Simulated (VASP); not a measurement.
# Moments of LaCo2P2 at several levels of theory, part 2 of 2

Aim: the magnetic moments of LaCo2P2 at several levels of theory. The starting structure is a computed structure from the Materials Project. The reference starts from ferromagnetic moments.

VASP 6.6.1.

Results so far: PBEsol 0.49 μB on Co; LDA 0.44 μB on Co; PBE 0.51 μB on Co.

## Step 5: Run with r2SCAN

Level of this step: r2SCAN, spin-polarised from a ferromagnetic start; plane waves and PAW (La, Co, P) (VASP).

r2SCAN adds the kinetic-energy density, costs more than a GGA and is run with LASPH.

Contents of INCAR:

```
SYSTEM = LaCo2P2
PREC = Accurate
ENCUT = 400
EDIFF = 1E-07
NELM = 200
ISMEAR = 1
SIGMA = 0.15
LREAL = .FALSE.
ALGO = Normal
METAGGA = R2SCAN
LASPH = .TRUE.
NBANDS = 31
ISPIN = 2
MAGMOM = 0 2.4 2.4 0 0
LMAXMIX = 6
AMIX = 0.2
BMIX = 1E-04
AMIX_MAG = 0.8
BMIX_MAG = 1E-04
LORBIT = 11
LWAVE = .FALSE.
LCHARG = .FALSE.
KPAR = 8
```

Contents of POSCAR:

```
LaCo2P2
1.0
   -1.9001893235      1.9001893235      5.5070500327
    1.9001893235     -1.9001893235      5.5070500327
    1.9001893235      1.9001893235     -5.5070500327
La Co P
1 2 2
Direct
    0.0000000000      0.0000000000      0.0000000000
    0.2500000000      0.7500000000      0.5000000000
    0.7500000000      0.2500000000      0.5000000000
    0.6496509100      0.6496509100      0.0000000000
    0.3503490900      0.3503490900      0.0000000000
```

Contents of KPOINTS:

```
Automatic mesh
0
Gamma
12 12 12
0 0 0
```

Potentials, in the order of the species: La, Co and P (PBE family, release 64).

Launch:

```sh
> mpirun -np 8 vasp_std
```

Log:

```text
[banner, memory and clock lines left out]
running    8 mpi-ranks, on    1 nodes
[...]
[... a notice as in an earlier step ...]

 [... a notice as in an earlier step ...]

 LDA part: xc-table for (None), standard interpolation
 POSCAR, INCAR and KPOINTS ok, starting setup
[...]
entering main loop
       N       E                     dE             d eps       ncg     rms          rms(c)
DAV:   1     0.223700152094E+03    0.22370E+03   -0.12945E+04 21428   0.145E+03
DAV:   2    -0.509534433538E+02   -0.27465E+03   -0.24946E+03 20929   0.286E+02
DAV:   3    -0.885244621018E+02   -0.37571E+02   -0.35004E+02 24814   0.121E+02
DAV:   4    -0.916718055641E+02   -0.31473E+01   -0.30900E+01 36526   0.343E+01
[...]
DAV:  22    -0.792847548978E+02    0.21254E-06   -0.11243E-07 16984   0.315E-03    0.829E-04
DAV:  23    -0.792847547971E+02    0.10074E-06   -0.48743E-08 14011   0.216E-03    0.353E-04
DAV:  24    -0.792847548164E+02   -0.19325E-07   -0.21459E-08 12990   0.170E-03
   1 F= -.79284755E+02 E0= -.79285122E+02  d E =0.110229E-02  mag=     1.3103
```

It took 17 min on 8 MPI ranks of Intel Xeon Platinum 8488C (Sapphire Rapids), shared host; peak memory 5.2 GiB.

OUTCAR, selected parts (step 5):

```text
  Total        0.0697908      0.0697908     -0.1713735      0.0000000      0.0000000     -0.0000000
  in kB        1.4058403      1.4058403     -3.4520851      0.0000000      0.0000000     -0.0000000
  external PRESSURE =      -0.2134681 kB  Pullay stress =       0.0000000 kB

 POSITION                                       TOTAL-FORCE (eV/Angst)
 -----------------------------------------------------------------------------------
      0.00000      0.00000      0.00000        -0.000000      0.000000     -0.000000
      1.90019      0.00000      2.75353        -0.000000     -0.000000     -0.000000
      0.00000      1.90019      2.75353         0.000000      0.000000     -0.000000
      0.00000      0.00000      7.15532        -0.000000     -0.000000     -0.010901
      0.00000      0.00000      3.85878         0.000000      0.000000      0.010901
 -----------------------------------------------------------------------------------
    total drift:                               -0.000000     -0.000000     -0.000000

  FREE ENERGIE OF THE ION-ELECTRON SYSTEM (eV)
  ---------------------------------------------------
  free  energy   TOTEN  =       -79.2847548164 eV

  energy  without entropy=      -79.2858571095  energy(sigma->0) =      -79.28512225

 magnetization (x)
# of ion       s       p       d       f       tot
--------------------------------------------------
    1       -0.001  -0.000   0.001  -0.004  -0.005
    2        0.010  -0.007   0.674   0.000   0.677
    3        0.010  -0.007   0.674   0.000   0.677
    4        0.005   0.013   0.000   0.000   0.018
    5        0.005   0.013   0.000   0.000   0.018
--------------------------------------------------
tot          0.030   0.012   1.348  -0.004   1.386

[... 2 parts as in an earlier step ...]

[... 1 further part left out ...]
[key lines of the parts left out:]
E-fermi :  10.0932
```

r2SCAN: the moments inside the Co spheres have a mean size of 0.68 μB, and the cell carries 1.31 μB, with no gap.

## Step 6: Run with PBEsol from an antiferromagnetic start

Changes to INCAR since step 5:

```diff
@@ -9,7 +9,7 @@
 ALGO = Normal
-METAGGA = R2SCAN
+GGA = PS
+NBANDS = 28
+ISPIN = 2
+MAGMOM = 0 2.4 -2.4 0 0
 LASPH = .TRUE.
-NBANDS = 31
-ISPIN = 2
-MAGMOM = 0 2.4 2.4 0 0
 LMAXMIX = 6
```

POSCAR is that of step 5.

KPOINTS is that of step 5.

Launch:

```sh
> mpirun -np 8 vasp_std
```

Log:

```text
[banner, memory and clock lines left out]
running    8 mpi-ranks, on    1 nodes
[...]
[... a notice as in an earlier step ...]

 [... a notice as in an earlier step ...]

 LDA part: xc-table for (Slater+PW92), standard interpolation
 POSCAR, INCAR and KPOINTS ok, starting setup
[...]
entering main loop
       N       E                     dE             d eps       ncg     rms          rms(c)
DAV:   1     0.267753663307E+03    0.26775E+03   -0.12671E+04 18888   0.156E+03
DAV:   2     0.404909608434E+01   -0.26370E+03   -0.24701E+03 19560   0.301E+02
DAV:   3    -0.389210658314E+02   -0.42970E+02   -0.40564E+02 25492   0.131E+02
DAV:   4    -0.424878814214E+02   -0.35668E+01   -0.34069E+01 33220   0.402E+01
[...]
DAV:  20    -0.376639604266E+02   -0.21891E-06   -0.38696E-06 31568   0.950E-03    0.522E-03
DAV:  21    -0.376639605360E+02   -0.10935E-06   -0.11470E-06 31440   0.836E-03    0.230E-03
DAV:  22    -0.376639605370E+02   -0.10282E-08   -0.23661E-07 23176   0.415E-03
   1 F= -.37663961E+02 E0= -.37661703E+02  d E =-.677314E-02  mag=     0.0000
```

Run time: 5.5 min. Hardware: 8 MPI ranks; peak memory 4.9 GiB.

From OUTCAR (step 6):

```text
  Total       -2.6917978     -2.6917978     -0.9947452      0.0000000      0.0000000      0.0000000
  in kB      -54.2225903    -54.2225903    -20.0377841      0.0000000      0.0000000      0.0000000
  external PRESSURE =     -42.8276549 kB  Pullay stress =       0.0000000 kB

 POSITION                                       TOTAL-FORCE (eV/Angst)
 -----------------------------------------------------------------------------------
      0.00000      0.00000      0.00000        -0.000000     -0.000000     -0.000000
      1.90019      0.00000      2.75353        -0.000000     -0.000000     -0.000000
      0.00000      1.90019      2.75353        -0.000000     -0.000000      0.000000
      0.00000      0.00000      7.15532         0.000000      0.000000     -0.332284
      0.00000      0.00000      3.85878         0.000000      0.000000      0.332284
 -----------------------------------------------------------------------------------
    total drift:                               -0.000000     -0.000000     -0.000000

  FREE ENERGIE OF THE ION-ELECTRON SYSTEM (eV)
  ---------------------------------------------------
  free  energy   TOTEN  =       -37.6639605370 eV

  energy  without entropy=      -37.6571873966  energy(sigma->0) =      -37.66170282

 magnetization (x)
# of ion       s       p       d       f       tot
--------------------------------------------------
    1        0.000   0.000   0.000   0.000   0.000
    2       -0.000   0.000   0.000   0.000   0.000
    3        0.000  -0.000  -0.000   0.000  -0.000
    4        0.000   0.000   0.000   0.000   0.000
    5        0.000   0.000   0.000   0.000   0.000
--------------------------------------------------
tot          0.000   0.000   0.000   0.000   0.000

[... 1 part as in an earlier step ...]

[... 2 further parts left out ...]
[key lines of the parts left out:]
E-fermi :  10.0186
```

PBEsol from an antiferromagnetic start: the moments inside the Co spheres have a mean size of 0.00 μB, and the cell carries 0.00 μB, with no gap. Against the ferromagnetic start the energy is +11.3 meV an atom, but the run lost its moments.

## Step 7: The runs compared

| run | mean size of the moment on Co (μB) | cell (μB) | gap on the mesh (eV) | core minutes |
| --- | --- | --- | --- | --- |
| PBEsol | 0.49 | 1.01 | none | 46.8 |
| LDA | 0.44 | 0.91 | none | 40.9 |
| PBE | 0.51 | 1.02 | none | 44.1 |
| r2SCAN | 0.68 | 1.31 | none | 136.0 |
| PBEsol from an antiferromagnetic start | 0.0 | 0.0 | none | 43.7 |

Core minutes are wall time times ranks of the run shown, on a shared host.

## Step 8: What came out

```
mean size of the moment on Co, PBEsol                                 : 0.49 μB
mean size of the moment on Co, LDA                                    : 0.44 μB
mean size of the moment on Co, PBE                                    : 0.51 μB
mean size of the moment on Co, r2SCAN                                 : 0.68 μB
mean size of the moment on Co, PBEsol from an antiferromagnetic start : 0.00 μB
```

In words: From the same magnetic start, the Co moment of LaCo2P2 lies between 0.44 μB (LDA) and 0.68 μB (r2SCAN). The run from the antiferromagnetic start lost its moments, so it gives no energy for that order. Orbital moments aren't included. Moments are counted inside the PAW spheres, so the part between the atoms is missing from them. The magnetic order was set by hand and not searched for; longer or canted orders weren't tried. Further runs on this material are not shown.

[Lines on the potential files, build, host, timing and source positions are cut from VASP's logs without a mark.]

[Logs are printed without paths, hosts, clocks, repeated set-up lines and the standing remarks that a program may print on its own settings, such as how far it seeks lower states.]

[Hosts, paths, dates, database ids (printed as entryN), source tags and the programs' standing remarks are cut or masked in the printed files.]
